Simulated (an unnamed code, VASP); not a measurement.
# CdS in two plane-wave programs, part 2 of 2

One calculation is typed for both programs; each brings its own data sets and cutoff. How far apart do they land? The cell is taken from a series of VASP runs on this material, whose earlier steps may have relaxed, scaled or displaced it; both programs get it as it stands.

VASP 6.6.1 and the unnamed code.

So far: Set-up; VASP: band structure, HSE06; the unnamed code: band structure, HSE06.

### Step 4. Differences

Known differences besides the potentials themselves: exact exchange at q = 0 is treated differently, which shows on coarse meshes; VASP keeps PBE cores, the unnamed code makes them for the functional; the data sets hold 26 valence electrons in the unnamed code (default PAW (the set named soft_2) files) and 18 in VASP; the cutoff is 420 eV in the unnamed code and 350 eV in VASP; VASP takes a coarser grid for exact exchange (PRECFOCK = Fast). Total energies have different zeros and are not compared.

The two programs side by side:

| quantity | unnamed code | VASP | difference |
| --- | --- | --- | --- |
| gap over the path points (eV) | 1.238 | 1.210 | +0.027 |

Levels at points of the path, from each program's valence-band top (eV; 4 filled, then empty):

| k (reciprocal lattice) | unnamed code | VASP |
| --- | --- | --- |
| 0.000 0.000 0.000 | -8.84 -0.73 -0.73 -0.73 1.85 10.33 10.33 | -8.79 -0.71 -0.71 -0.71 1.84 10.36 10.36 |
| 0.500 0.000 0.500 | -7.85 -4.45 -2.21 -2.21 1.24 6.96 11.14 | -7.81 -4.46 -2.20 -2.20 1.21 6.96 11.17 |
| 0.500 0.222 0.722 | -8.05 -3.56 -3.17 -2.83 4.27 8.09 8.41 | -8.01 -3.56 -3.18 -2.84 4.25 8.08 8.45 |
| 0.403 0.347 0.750 | -8.13 -3.81 -3.59 -1.59 3.27 7.68 9.77 | -8.09 -3.81 -3.60 -1.59 3.25 7.70 9.79 |
| 0.208 0.208 0.417 | -8.65 -3.79 -1.93 0.00 5.80 6.48 7.95 | -8.60 -3.80 -1.93 0.00 5.79 6.48 7.96 |
| 0.125 0.125 0.250 | -8.76 -2.66 -1.16 -0.26 4.10 8.54 8.55 | -8.71 -2.66 -1.15 -0.25 4.09 8.56 8.59 |
| 0.278 0.278 0.278 | -8.74 -3.81 -0.34 -0.34 4.46 7.92 8.32 | -8.69 -3.81 -0.33 -0.33 4.45 7.94 8.33 |
| 0.556 0.389 0.556 | -8.62 -4.88 -1.41 -0.48 4.92 6.18 7.91 | -8.57 -4.89 -1.41 -0.48 4.92 6.19 7.92 |
| 0.583 0.250 0.667 | -8.12 -3.78 -3.56 -1.75 3.44 7.71 9.50 | -8.08 -3.78 -3.57 -1.75 3.43 7.74 9.50 |
| 0.500 0.306 0.694 | -8.19 -3.97 -3.04 -2.10 4.52 7.26 8.89 | -8.15 -3.98 -3.04 -2.10 4.51 7.27 8.94 |

Among the levels compared at these points, filled levels agree within 49 meV and empty ones within 46 meV.

### Step 5. VASP: band structure, PBE0

The same path points are solved in both programs, so levels can be compared one by one.

The run reads the wave functions of an earlier VASP run, which isn't shown here.

File INCAR:

```
SYSTEM = CdS
PREC = Accurate
ENCUT = 350
EDIFF = 1E-06
NELM = 100
ISMEAR = 0
SIGMA = 0.03
LREAL = .FALSE.
ALGO = Normal
LHFCALC = .TRUE.
AEXX = 0.25
GGA = PE
LASPH = .TRUE.
NBANDS = 15
PRECFOCK = Fast
HFRCUT = -1
LORBIT = 11
LWAVE = .FALSE.
LCHARG = .FALSE.
KPAR = 4
```

File POSCAR:

```
CdS
1.0
    0.0000000000      2.7532440000      2.7532440000
    2.7532440000      0.0000000000      2.7532440000
    2.7532440000      2.7532440000      0.0000000000
Cd S
1 1
Direct
    0.0000000000      0.0000000000      0.0000000000
    0.5000000000      0.5000000000      0.5000000000
```

File KPOINTS:

```
Automatic mesh
0
Gamma
5 5 5
0 0 0
```

File KPOINTS_OPT:

```
Line mode
10
Line-mode
Reciprocal
  0.00000000   0.00000000   0.00000000 GAMMA
  0.50000000   0.00000000   0.50000000 X

  0.50000000   0.00000000   0.50000000 X
  0.50000000   0.25000000   0.75000000 W

  0.50000000   0.25000000   0.75000000 W
  0.37500000   0.37500000   0.75000000 K

  0.37500000   0.37500000   0.75000000 K
  0.00000000   0.00000000   0.00000000 GAMMA

  0.00000000   0.00000000   0.00000000 GAMMA
  0.50000000   0.50000000   0.50000000 L

  0.50000000   0.50000000   0.50000000 L
  0.62500000   0.25000000   0.62500000 U

  0.62500000   0.25000000   0.62500000 U
  0.50000000   0.25000000   0.75000000 W

  0.50000000   0.25000000   0.75000000 W
  0.50000000   0.50000000   0.50000000 L

  0.50000000   0.50000000   0.50000000 L
  0.37500000   0.37500000   0.75000000 K

  0.62500000   0.25000000   0.62500000 U
  0.50000000   0.00000000   0.50000000 X
```

Potentials, in the order of the species: Cd and S (PBE family, release 64).

On the command line:

```console
$ mpirun -np 4 vasp_std
```

Numbers of over 12 decimals in the logs are rounded to 6 here.

Log:

```text
[banner, memory and clock lines left out]
running    4 mpi-ranks, on    1 nodes
[...]
LDA part: xc-table for (Slater+PW92), standard interpolation
 found WAVECAR, reading the header
 POSCAR, INCAR and KPOINTS ok, starting setup
[...]
HFRCUT set to (new)   10.759576
 reading WAVECAR
 the WAVECAR file was read successfully
 initial charge from wavefunction
 entering main loop
       N       E                     dE             d eps       ncg     rms          rms(c)
DAV:   1    -0.788721979377E+01   -0.78872E+01   -0.11316E+00   321   0.115E+01    0.306E+00
DAV:   2    -0.788980316169E+01   -0.25834E-02   -0.73002E-02   349   0.351E+00    0.169E+00
DAV:   3    -0.788095360008E+01    0.88496E-02   -0.15568E-02   377   0.147E+00    0.101E+00
DAV:   4    -0.787964860769E+01    0.13050E-02   -0.31973E-03   356   0.551E-01    0.653E-01
[...]
DAV:   9    -0.787938161203E+01    0.44284E-05   -0.15810E-06   321   0.102E-02    0.391E-02
DAV:  10    -0.787937992373E+01    0.16883E-05   -0.43241E-07   185   0.628E-03    0.224E-02
DAV:  11    -0.787937924733E+01    0.67640E-06   -0.18785E-07   185   0.434E-03
   1 F= -.78793792E+01 E0= -.78793792E+01  d E =-.559583E-12
 Start KPOINTS_OPT (optional k-point list driver)
k-point batch [1-10\100]
       N       E                     dE             ncg
DAV:   1     0.251280341044E+03   -0.21824E+04      308
DAV:   2    -0.892488058130E+03   -0.11438E+04      349
DAV:   3    -0.943356719571E+03   -0.50869E+02      377
DAV:   4    -0.943903395311E+03   -0.54668E+00      391
DAV:   5    -0.943906789219E+03   -0.33939E-02      384
DAV:   6    -0.943906818998E+03   -0.29779E-04      370
DAV:   7    -0.943906819444E+03   -0.44558E-06      298
[...]
k-point batch [91-100\100]
       N       E                     dE             ncg
DAV:   1     0.140586484879E+03   -0.54674E+04      316
DAV:   2    -0.940236498685E+03   -0.10808E+04      377
DAV:   3    -0.986413382077E+03   -0.46177E+02      356
DAV:   4    -0.986881994253E+03   -0.46861E+00      384
DAV:   5    -0.986885232573E+03   -0.32383E-02      391
DAV:   6    -0.986885260320E+03   -0.27747E-04      370
DAV:   7    -0.986885260683E+03   -0.36322E-06      290
```

Hardware: 4 MPI ranks of Intel Xeon 6975P-C (Granite Rapids), shared host.

Parts of OUTCAR (step 5):

```text
 POSITION                                       TOTAL-FORCE (eV/Angst)
 -----------------------------------------------------------------------------------
      0.00000      0.00000      0.00000         0.000000     -0.000000     -0.000000
      2.75324      2.75324      2.75324         0.000000      0.000000      0.000000
 -----------------------------------------------------------------------------------
    total drift:                                0.000000     -0.000000     -0.000000

  FREE ENERGIE OF THE ION-ELECTRON SYSTEM (eV)
  ---------------------------------------------------
  free  energy   TOTEN  =        -7.8793792473 eV

  energy  without entropy=       -7.8793792473  energy(sigma->0) =       -7.87937925

[... 2 parts as in an earlier step ...]

[... 1 further part left out ...]
[key lines of the parts left out:]
E-fermi :   1.9005
```

The k-mesh is coarse for unscreened exact exchange, which converges slowly with it.

### Step 6. The unnamed code: band structure, PBE0

The same cell, functional, mesh and smearing now go to the unnamed code, which takes its cutoff from its data sets.

The cell is taken from a series of VASP runs on this material, whose earlier steps may have relaxed, scaled or displaced it; both programs get it as it stands.

File input.yaml:

```yaml
crystal:
  lattice:
    - [0.0, 2.753244, 2.753244]
    - [2.753244, 0.0, 2.753244]
    - [2.753244, 2.753244, 0.0]
  atoms:
    - { symbol: Cd, position: [0.0, 0.0, 0.0] }
    - { symbol: S, position: [0.5, 0.5, 0.5] }
hamiltonian:
  xc: pbe0
  pseudopotentials: { kind: paw }
kpoints:
  mp_grid: { grid: [5, 5, 5] }
  band_path:
    path:
      - [0.0, 0.0, 0.0]
      - [0.5, 0.0, 0.5]
      - [0.5, 0.22222, 0.72222]
      - [0.40278, 0.34722, 0.75]
      - [0.20833, 0.20833, 0.41667]
      - [0.125, 0.125, 0.25]
      - [0.27778, 0.27778, 0.27778]
      - [0.55556, 0.38889, 0.55556]
      - [0.58333, 0.25, 0.66667]
      - [0.5, 0.30556, 0.69444]
      - [0.48611, 0.48611, 0.52778]
      - [0.625, 0.25, 0.625]
      - [0.5, 0.0, 0.5]
    npoints: 1
scf:
  occupations: { method: gaussian, width: 0.03 }
  n_extra_bands: 7
output:
  forces: true
  stress: true
  eigenvalues: true
```

On the command line:

```console
$ dft run input.yaml --threads 4 --pin off --max-ram 9216MiB --backend cpu --events-out ev --progress --plain --runs-dir out
```

Log:

```text
[...]
Crystal: 2 atoms, lattice volume = 41.741 Å³
Basis set: ecut = 420 eV, 869 PW (Γ), exchange–correlation on 54×54×54 points (8 copies of the dense FFT grid, shifted against one another)
Bands: 20, of which v1, the nominal top of the filled ones, is band 13 counted from 1 (12 counted from 0)
Symmetry: 48 space group operations
[...]
k-points: 10 of 125
[...]
--- Band table (eV; the first three rows and the last of 10) ---
  k-point 0: bands = [... 9 lower, -0.4850, 7.6764, 7.6764, 7.6764, 10.9042, 19.4620, 19.4620, 19.4620, ... 3 higher]
  k-point 1: bands = [... 9 lower, -0.4232, 5.5134, 7.9033, 7.9033, 12.9491, 17.4364, 18.3569, 18.3569, ... 3 higher]
  k-point 2: bands = [... 9 lower, -0.3163, 3.4887, 8.3194, 8.3194, 13.6189, 16.4077, 16.4077, 17.2384, ... 3 higher]
  k-point 9: bands = [... 9 lower, 0.0749, 4.3523, 5.5247, 6.5261, 13.3600, 16.6295, 17.3028, 18.9780, ... 3 higher]
[key lines of the parts left out:]
Free energy (F): -9161.446131 eV
Fermi energy:    9.628661 eV
P = ⅓ Tr σ = -2.2656 GPa (-22.656 kbar)
```

Run time: 21 s. Hardware: 4 threads of Arm Neoverse V2, shared host; peak memory 0.83 GiB.

### Step 7. Side by side

Both answers:

| quantity | unnamed code | VASP | difference |
| --- | --- | --- | --- |
| gap over the path points (eV) | 1.884 | 1.857 | +0.026 |

Levels at points of the path, from each program's valence-band top (eV; 4 filled, then empty):

| k (reciprocal lattice) | unnamed code | VASP |
| --- | --- | --- |
| 0.000 0.000 0.000 | -8.90 -0.74 -0.74 -0.74 2.49 11.05 11.05 | -8.85 -0.73 -0.73 -0.73 2.47 11.07 11.07 |
| 0.500 0.000 0.500 | -7.91 -4.50 -2.23 -2.23 1.88 7.66 11.85 | -7.87 -4.50 -2.22 -2.22 1.86 7.66 11.89 |
| 0.500 0.222 0.722 | -8.10 -3.61 -3.22 -2.88 4.98 8.80 9.12 | -8.06 -3.61 -3.22 -2.89 4.96 8.80 9.16 |
| 0.403 0.347 0.750 | -8.19 -3.86 -3.64 -1.61 3.95 8.38 10.48 | -8.15 -3.87 -3.65 -1.61 3.93 8.41 10.51 |
| 0.208 0.208 0.417 | -8.70 -3.85 -1.96 0.00 6.49 7.19 8.65 | -8.65 -3.85 -1.96 0.00 6.49 7.18 8.66 |
| 0.125 0.125 0.250 | -8.81 -2.70 -1.17 -0.26 4.77 9.25 9.25 | -8.76 -2.70 -1.16 -0.25 4.75 9.27 9.29 |
| 0.278 0.278 0.278 | -8.79 -3.86 -0.35 -0.35 5.14 8.63 9.02 | -8.74 -3.87 -0.35 -0.35 5.13 8.66 9.04 |
| 0.556 0.389 0.556 | -8.67 -4.95 -1.43 -0.48 5.61 6.87 8.61 | -8.62 -4.96 -1.43 -0.48 5.60 6.88 8.62 |
| 0.583 0.250 0.667 | -8.18 -3.83 -3.61 -1.77 4.13 8.42 10.22 | -8.13 -3.84 -3.62 -1.77 4.11 8.45 10.22 |
| 0.500 0.306 0.694 | -8.25 -4.03 -3.08 -2.12 5.23 7.96 9.61 | -8.20 -4.04 -3.09 -2.13 5.21 7.97 9.65 |

Among the levels compared at these points, filled levels agree within 52 meV and empty ones within 46 meV.

### Step 8. Summary of results

| Item | Value |
| --- | --- |
| difference in gap over the path points (band structure, HSE06) | 0.027 eV |
| difference in gap over the path points (band structure, PBE0) | 0.026 eV |

What this shows: The difference in gap over the path points is 0.027 eV (band structure, HSE06), within the 0.08 eV picked in this series as the mark of a large difference. Such differences can come from data sets, numerical settings and the points named under the comparisons, not from the functional's error against experiment.

[Lines on the potential files, build, host, timing and source positions are cut from VASP's logs without a mark.]

[Logs are printed without paths, hosts, clocks, repeated set-up lines and the standing remarks that a program may print on its own settings, such as how far it seeks lower states.]

[Hosts, paths, dates, database ids (printed as entryN), source tags and the programs' standing remarks are cut or masked in the printed files.]
